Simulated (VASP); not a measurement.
# Shielding tensors and field gradients of CaBr2, part 2 of 3

What are the shielding tensors of CaBr2? The cell has space group Pnnm. The start is a cell from a database of measured crystal structures.

VASP 6.6.1, plane waves and PAW; the level of theory is named at each step.

So far. Step 2 (Ground state): The cell has a gap of 4.29 eV on this mesh. Spin-orbit coupling is left out, which can shift or reorder these edges. Forces of up to 0.11 eV/Å remain in these settings, with PBE data sets under LDA.

The database entry behind the starting cell differs from later determinations by our own check (inner coordinates taken from another compound), so it need not match the best structure at ambient conditions.

## 3. Shielding tensors

This step: chemical shifts by linear response (GIPAW), LDA; plane waves and PAW (Br, Ca_sv) (VASP 6.6.1).

LCHIMAG computes the induced currents by linear response. It needs tightly converged orbitals and a cutoff well above the default; LEFG adds the field gradients at no cost.

File INCAR:

```
SYSTEM = CaBr2
PREC = Accurate
ENCUT = 380
EDIFF = 1E-09
NELM = 100
ISMEAR = 0
SIGMA = 0.01
LREAL = .FALSE.
ALGO = Normal
GGA = CA
NBANDS = 30
LWAVE = .FALSE.
LCHARG = .FALSE.
KPAR = 4
LCHIMAG = .TRUE.
LEFG = .TRUE.
DQ = 0.001
ICHIBARE = 1
LNMR_SYM_RED = .TRUE.
```

File POSCAR:

```
CaBr2
1.0
    6.5840000000      0.0000000000      0.0000000000
    0.0000000000      6.8710000000      0.0000000000
    0.0000000000      0.0000000000      4.3420000000
Br Ca
4 2
Direct
    0.2250000000      0.8250000000      0.5000000000
    0.7750000000      0.1750000000      0.5000000000
    0.7250000000      0.6750000000      0.0000000000
    0.2750000000      0.3250000000      0.0000000000
    0.5000000000      0.5000000000      0.5000000000
    0.0000000000      0.0000000000      0.0000000000
```

File KPOINTS:

```
Automatic mesh
0
Gamma
4 4 6
0 0 0
```

The projector-augmented-wave data sets are Br and Ca_sv (LDA family, release 64).

On the command line:

```
$ mpirun -np 4 vasp_std
```

What it wrote:

```text
[banner, memory and clock lines left out]
running    4 mpi-ranks, on    1 nodes
 distrk:  each k-point on    1 cores,    4 groups
 distr:  one band on    1 cores,    1 groups

 POSCAR found type information on POSCAR BrCa
 POSCAR found :  2 types and       6 ions
 LDA part: xc-table for (Slater(with rela. corr.)+CA(PZ))
 , standard interpolation
 POSCAR, INCAR and KPOINTS ok, starting setup
 FFT: planning ... GRIDC
 FFT: planning ... GRID_SOFT
 FFT: planning ... GRID
 WAVECAR not read
 entering main loop
       N       E                     dE             d eps       ncg     rms          rms(c)
DAV:   1     0.356558874063E+03    0.35656E+03   -0.18360E+04  2232   0.112E+03
DAV:   2     0.329464285736E+01   -0.35326E+03   -0.34257E+03  2868   0.299E+02
DAV:   3    -0.243167887179E+02   -0.27611E+02   -0.27504E+02  3166   0.773E+01
DAV:   4    -0.254170172263E+02   -0.11002E+01   -0.10980E+01  3448   0.148E+01
DAV:   5    -0.254583073018E+02   -0.41290E-01   -0.41282E-01  3110   0.195E+00    0.606E+00
DAV:   6    -0.252091448126E+02    0.24916E+00   -0.48521E-01  2600   0.273E+00    0.369E+00
DAV:   7    -0.251651922506E+02    0.43953E-01   -0.29474E-01  2768   0.250E+00    0.774E-01
DAV:   8    -0.251636204478E+02    0.15718E-02   -0.30938E-02  2904   0.757E-01    0.129E-01
DAV:   9    -0.251640254485E+02   -0.40500E-03   -0.23698E-03  3766   0.184E-01    0.678E-02
DAV:  10    -0.251640977222E+02   -0.72274E-04   -0.17749E-04  3192   0.554E-02    0.163E-02
DAV:  11    -0.251641011297E+02   -0.34074E-05   -0.23156E-05  2650   0.282E-02    0.100E-02
DAV:  12    -0.251641025276E+02   -0.13980E-05   -0.42092E-06  3568   0.904E-03    0.339E-03
DAV:  13    -0.251641024682E+02    0.59445E-07   -0.41760E-07  2804   0.462E-03    0.147E-03
DAV:  14    -0.251641024930E+02   -0.24776E-07   -0.12581E-07  3520   0.197E-03    0.473E-04
DAV:  15    -0.251641024935E+02   -0.56070E-09   -0.85743E-09  2604   0.667E-04
ion   1
     0.0000000     0.9301838    -0.0000000    -0.3249434    -0.0000000     0.0068341
     0.0000501     0.9301838    -0.0000000    -0.3249434    -0.0000000     0.0068341
     0.0000689     0.9301838    -0.0000000    -0.3249434    -0.0000000     0.0068341
     0.0000949     0.9301838    -0.0000000    -0.3249434    -0.0000000     0.0068341
     0.0001307     0.9301837    -0.0000000    -0.3249434    -0.0000000     0.0068341

     0.0000000    89.6631187    -0.0000000   -22.5567186     0.0000000     1.7034198
     0.0000501    89.6590251    -0.0000000   -22.5556779     0.0000000     1.7033458
     0.0000689    89.6567553    -0.0000000   -22.5550993     0.0000000     1.7033051
     0.0000949    89.6530910    -0.0000000   -22.5541644     0.0000000     1.7032396
     0.0001307    89.6472052    -0.0000000   -22.5526609     0.0000000     1.7031348

ion   2
     0.0000000     0.9301838    -0.0000000    -0.3249434    -0.0000000     0.0068341
     0.0000501     0.9301838    -0.0000000    -0.3249434    -0.0000000     0.0068341
     0.0000689     0.9301838    -0.0000000    -0.3249434    -0.0000000     0.0068341
     0.0000949     0.9301838    -0.0000000    -0.3249434    -0.0000000     0.0068341
     0.0001307     0.9301837    -0.0000000    -0.3249434    -0.0000000     0.0068341

     0.0000000    89.6631187    -0.0000000   -22.5567186     0.0000000     1.7034198
     0.0000501    89.6590251    -0.0000000   -22.5556779     0.0000000     1.7033458
     0.0000689    89.6567553    -0.0000000   -22.5550993     0.0000000     1.7033051
     0.0000949    89.6530910    -0.0000000   -22.5541644     0.0000000     1.7032396
     0.0001307    89.6472052    -0.0000000   -22.5526609     0.0000000     1.7031348

ion   3
     0.0000000    -0.9301838     0.0000000    -0.3249434    -0.0000000     0.0068341
     0.0000501    -0.9301838     0.0000000    -0.3249434    -0.0000000     0.0068341
     0.0000689    -0.9301838     0.0000000    -0.3249434    -0.0000000     0.0068341
     0.0000949    -0.9301838     0.0000000    -0.3249434    -0.0000000     0.0068341
     0.0001307    -0.9301837     0.0000000    -0.3249434    -0.0000000     0.0068341

     0.0000000   -89.6631187     0.0000000   -22.5567186    -0.0000000     1.7034198
     0.0000501   -89.6590251     0.0000000   -22.5556779    -0.0000000     1.7033458
     0.0000689   -89.6567553     0.0000000   -22.5550993    -0.0000000     1.7033051
     0.0000949   -89.6530910     0.0000000   -22.5541644    -0.0000000     1.7032396
     0.0001307   -89.6472052     0.0000000   -22.5526609    -0.0000000     1.7031348

ion   4
     0.0000000    -0.9301838     0.0000000    -0.3249434     0.0000000     0.0068341
     0.0000501    -0.9301838     0.0000000    -0.3249434     0.0000000     0.0068341
     0.0000689    -0.9301838     0.0000000    -0.3249434     0.0000000     0.0068341
     0.0000949    -0.9301838     0.0000000    -0.3249434     0.0000000     0.0068341
     0.0001307    -0.9301837     0.0000000    -0.3249434     0.0000000     0.0068341

     0.0000000   -89.6631187     0.0000000   -22.5567186     0.0000000     1.7034198
     0.0000501   -89.6590251     0.0000000   -22.5556779     0.0000000     1.7033458
     0.0000689   -89.6567553     0.0000000   -22.5550993     0.0000000     1.7033051
     0.0000949   -89.6530910     0.0000000   -22.5541644     0.0000000     1.7032396
     0.0001307   -89.6472052     0.0000000   -22.5526609     0.0000000     1.7031348

ion   5
     0.0000000    -0.0352507     0.0000000    -0.0932552     0.0000000     0.0076136
     0.0000398    -0.0352507     0.0000000    -0.0932552     0.0000000     0.0076136
     0.0000548    -0.0352507     0.0000000    -0.0932552     0.0000000     0.0076136
     0.0000754    -0.0352507     0.0000000    -0.0932552     0.0000000     0.0076136
     0.0001039    -0.0352507     0.0000000    -0.0932552     0.0000000     0.0076136

     0.0000000    -2.1534645     0.0000000     3.4812543     0.0000000    -0.3778575
     0.0000398    -2.1534535     0.0000000     3.4812361     0.0000000    -0.3778555
     0.0000548    -2.1534471     0.0000000     3.4812255     0.0000000    -0.3778543
     0.0000754    -2.1534366     0.0000000     3.4812081     0.0000000    -0.3778524
     0.0001039    -2.1534195     0.0000000     3.4811798     0.0000000    -0.3778493

ion   6
     0.0000000     0.0352507     0.0000000    -0.0932552     0.0000000     0.0076136
     0.0000398     0.0352507     0.0000000    -0.0932552     0.0000000     0.0076136
     0.0000548     0.0352507     0.0000000    -0.0932552     0.0000000     0.0076136
     0.0000754     0.0352507     0.0000000    -0.0932552     0.0000000     0.0076136
     0.0001039     0.0352507     0.0000000    -0.0932552     0.0000000     0.0076136

[...]
RMM:   3    -0.180110176654E+03   -0.50701E+00   -0.14961E+00  4241   0.375E+00
RMM:   4    -0.180148872353E+03   -0.38696E-01   -0.14831E-01  4213   0.954E-01
RMM:   5    -0.180151225970E+03   -0.23536E-02   -0.77343E-03  4303   0.216E-01
RMM:   6    -0.180151409007E+03   -0.18304E-03   -0.60640E-04  4320   0.540E-02
RMM:   7    -0.180151422136E+03   -0.13129E-04   -0.48143E-05  4335   0.134E-02
RMM:   8    -0.180151423081E+03   -0.94511E-06   -0.31457E-06  4071   0.349E-03
RMM:   9    -0.180151423154E+03   -0.73040E-07   -0.25466E-07  3360   0.929E-04
RMM:  10    -0.180151423160E+03   -0.53228E-08   -0.18288E-08  2674   0.266E-04
RMM:  11    -0.180151423160E+03   -0.41268E-09   -0.14568E-09  1925   0.993E-05
BDIR= 3  IDIR= 1  IQ=  0
DAV:   1    -0.110588083102E+04   -0.11059E+04   -0.59632E-10  1728   0.149E-04
DAV:   2    -0.110588083102E+04    0.13688E-09   -0.13926E-10  1716   0.654E-05
       N       E                     dE             d eps       ncg     rms
RMM:   1    -0.173193122809E+03   -0.17319E+03   -0.36858E+02  3002   0.101E+02
RMM:   2    -0.179601153844E+03   -0.64080E+01   -0.24413E+01  3985   0.149E+01
RMM:   3    -0.180109056770E+03   -0.50790E+00   -0.15020E+00  4238   0.376E+00
RMM:   4    -0.180148005872E+03   -0.38949E-01   -0.14873E-01  4179   0.955E-01
RMM:   5    -0.180150373660E+03   -0.23678E-02   -0.77022E-03  4232   0.216E-01
RMM:   6    -0.180150555911E+03   -0.18225E-03   -0.60437E-04  4232   0.538E-02
RMM:   7    -0.180150568986E+03   -0.13075E-04   -0.47825E-05  4189   0.134E-02
RMM:   8    -0.180150569928E+03   -0.94243E-06   -0.31336E-06  3913   0.347E-03
RMM:   9    -0.180150570002E+03   -0.73916E-07   -0.25452E-07  3251   0.930E-04
RMM:  10    -0.180150570008E+03   -0.53888E-08   -0.18271E-08  2574   0.266E-04
RMM:  11    -0.180150570008E+03   -0.42459E-09   -0.14439E-09  1882   0.995E-05
BDIR= 3  IDIR= 1  IQ=  1
DAV:   1    -0.110587854475E+04   -0.11059E+04   -0.51140E-02  2460   0.118E+00
DAV:   2    -0.110587893890E+04   -0.39415E-03   -0.39415E-03  2776   0.305E-01
DAV:   3    -0.110587895701E+04   -0.18107E-04   -0.18107E-04  3554   0.499E-02
DAV:   4    -0.110587895724E+04   -0.22825E-06   -0.22827E-06  2934   0.577E-03
DAV:   5    -0.110587895725E+04   -0.11394E-07   -0.11344E-07  3068   0.848E-04
DAV:   6    -0.110587895725E+04   -0.30877E-09   -0.23690E-09  1986   0.144E-04
       N       E                     dE             d eps       ncg     rms
RMM:   1    -0.173192974894E+03   -0.17319E+03   -0.36861E+02  3002   0.101E+02
RMM:   2    -0.179596928368E+03   -0.64040E+01   -0.24380E+01  3984   0.149E+01
RMM:   3    -0.180106263423E+03   -0.50934E+00   -0.15029E+00  4239   0.376E+00
RMM:   4    -0.180145370342E+03   -0.39107E-01   -0.14872E-01  4213   0.956E-01
RMM:   5    -0.180147731124E+03   -0.23608E-02   -0.76853E-03  4304   0.216E-01
RMM:   6    -0.180147912909E+03   -0.18178E-03   -0.60628E-04  4322   0.539E-02
RMM:   7    -0.180147925959E+03   -0.13051E-04   -0.47878E-05  4333   0.134E-02
RMM:   8    -0.180147926899E+03   -0.93984E-06   -0.31695E-06  4084   0.349E-03
RMM:   9    -0.180147926972E+03   -0.72376E-07   -0.24859E-07  3358   0.926E-04
RMM:  10    -0.180147926977E+03   -0.52976E-08   -0.18331E-08  2688   0.266E-04
RMM:  11    -0.180147926977E+03   -0.40018E-09   -0.13926E-09  1928   0.985E-05
BDIR= 3  IDIR= 2  IQ= -1
DAV:   1    -0.110588126352E+04   -0.11059E+04   -0.50785E-02  2466   0.118E+00
DAV:   2    -0.110588165502E+04   -0.39150E-03   -0.39150E-03  2770   0.306E-01
DAV:   3    -0.110588167394E+04   -0.18924E-04   -0.18924E-04  3568   0.508E-02
DAV:   4    -0.110588167420E+04   -0.25284E-06   -0.25283E-06  2930   0.601E-03
DAV:   5    -0.110588167421E+04   -0.86834E-08   -0.87186E-08  3122   0.799E-04
DAV:   6    -0.110588167421E+04   -0.23010E-09   -0.18832E-09  1954   0.127E-04
       N       E                     dE             d eps       ncg     rms
RMM:   1    -0.173276379206E+03   -0.17328E+03   -0.36733E+02  2987   0.101E+02
RMM:   2    -0.179623310111E+03   -0.63469E+01   -0.24189E+01  3976   0.148E+01
RMM:   3    -0.180122636615E+03   -0.49933E+00   -0.14828E+00  4222   0.374E+00
RMM:   4    -0.180160871906E+03   -0.38235E-01   -0.14869E-01  4222   0.956E-01
RMM:   5    -0.180163268253E+03   -0.23963E-02   -0.81735E-03  4298   0.216E-01
RMM:   6    -0.180163444364E+03   -0.17611E-03   -0.55791E-04  4305   0.524E-02
RMM:   7    -0.180163458034E+03   -0.13670E-04   -0.48292E-05  4330   0.133E-02
RMM:   8    -0.180163458960E+03   -0.92598E-06   -0.29181E-06  4095   0.343E-03
RMM:   9    -0.180163459027E+03   -0.67897E-07   -0.22959E-07  3361   0.906E-04
RMM:  10    -0.180163459032E+03   -0.49493E-08   -0.15599E-08  2676   0.251E-04
RMM:  11    -0.180163459033E+03   -0.36613E-09   -0.11818E-09  1872   0.923E-05
BDIR= 3  IDIR= 2  IQ=  0
DAV:   1    -0.110588083102E+04   -0.11059E+04   -0.59695E-10  1728   0.149E-04
DAV:   2    -0.110588083102E+04   -0.21146E-10   -0.14759E-10  1716   0.654E-05
       N       E                     dE             d eps       ncg     rms
RMM:   1    -0.173278708908E+03   -0.17328E+03   -0.36736E+02  2987   0.101E+02
RMM:   2    -0.179624797186E+03   -0.63461E+01   -0.24182E+01  3975   0.148E+01
RMM:   3    -0.180124010252E+03   -0.49921E+00   -0.14821E+00  4225   0.374E+00
RMM:   4    -0.180162218982E+03   -0.38209E-01   -0.14856E-01  4184   0.955E-01
RMM:   5    -0.180164624957E+03   -0.24060E-02   -0.82097E-03  4231   0.216E-01
RMM:   6    -0.180164800580E+03   -0.17562E-03   -0.55251E-04  4223   0.522E-02
RMM:   7    -0.180164814089E+03   -0.13509E-04   -0.47771E-05  4182   0.132E-02
RMM:   8    -0.180164814993E+03   -0.90436E-06   -0.28503E-06  3968   0.337E-03
RMM:   9    -0.180164815059E+03   -0.66024E-07   -0.22283E-07  3237   0.893E-04
RMM:  10    -0.180164815064E+03   -0.48544E-08   -0.15475E-08  2606   0.250E-04
RMM:  11    -0.180164815064E+03   -0.35934E-09   -0.11258E-09  1824   0.922E-05
BDIR= 3  IDIR= 2  IQ=  1
DAV:   1    -0.110587957678E+04   -0.11059E+04   -0.50790E-02  2460   0.118E+00
DAV:   2    -0.110587996843E+04   -0.39166E-03   -0.39166E-03  2770   0.306E-01
DAV:   3    -0.110587998738E+04   -0.18947E-04   -0.18946E-04  3588   0.508E-02
DAV:   4    -0.110587998762E+04   -0.24042E-06   -0.24047E-06  2922   0.589E-03
DAV:   5    -0.110587998763E+04   -0.91484E-08   -0.91573E-08  3142   0.825E-04
DAV:   6    -0.110587998763E+04   -0.21487E-09   -0.21317E-09  1960   0.132E-04
       N       E                     dE             d eps       ncg     rms
RMM:   1    -0.173279328627E+03   -0.17328E+03   -0.36737E+02  2986   0.101E+02
RMM:   2    -0.179624536428E+03   -0.63452E+01   -0.24175E+01  3976   0.148E+01
RMM:   3    -0.180123394782E+03   -0.49886E+00   -0.14790E+00  4225   0.374E+00
RMM:   4    -0.180161811689E+03   -0.38417E-01   -0.14937E-01  4219   0.957E-01
RMM:   5    -0.180164225407E+03   -0.24137E-02   -0.81584E-03  4302   0.216E-01
RMM:   6    -0.180164399524E+03   -0.17412E-03   -0.54947E-04  4303   0.522E-02
RMM:   7    -0.180164413051E+03   -0.13526E-04   -0.48198E-05  4336   0.133E-02
RMM:   8    -0.180164413961E+03   -0.91046E-06   -0.28787E-06  4089   0.341E-03
RMM:   9    -0.180164414028E+03   -0.66773E-07   -0.22880E-07  3370   0.906E-04
RMM:  10    -0.180164414033E+03   -0.48836E-08   -0.15544E-08  2676   0.251E-04
RMM:  11    -0.180164414033E+03   -0.35567E-09   -0.11400E-09  1879   0.921E-05
       N       E                     dE             d eps       ncg     rms
RLQ:   1    -0.258329799642E+01   -0.25833E+01   -0.36606E+01  3113   0.290E+01
RLQ:   2    -0.262491323889E+01   -0.41615E-01   -0.13097E-01  3752   0.116E+00
RLQ:   3    -0.262747362105E+01   -0.25604E-02   -0.62165E-03  3925   0.200E-01
RLQ:   4    -0.262764048107E+01   -0.16686E-03   -0.62349E-04  4129   0.531E-02
RLQ:   5    -0.262765342640E+01   -0.12945E-04   -0.38469E-05  4097   0.127E-02
RLQ:   6    -0.262765428323E+01   -0.85683E-06   -0.31017E-06  3744   0.315E-03
RLQ:   7    -0.262765434731E+01   -0.64075E-07   -0.22067E-07  3117   0.870E-04
RLQ:   8    -0.262765435200E+01   -0.46933E-08   -0.18637E-08  2554   0.247E-04
RLQ:   9    -0.262765435237E+01   -0.37366E-09   -0.11513E-09  1871   0.958E-05
```

Run time: 19 min. Hardware: 4 MPI ranks of AMD EPYC 7R43, shared host; peak memory 2.9 GiB.

(Part 2 of 3 ends here.)

[Lines on the potential files, build, host, timing and source positions are cut from VASP's logs without a mark.]

[Logs are printed without paths, hosts, clocks, repeated set-up lines and the standing remarks that a program may print on its own settings, such as how far it seeks lower states.]

[Hosts, paths, dates, database ids (printed as entryN), source tags and the programs' standing remarks are cut or masked in the printed files.]
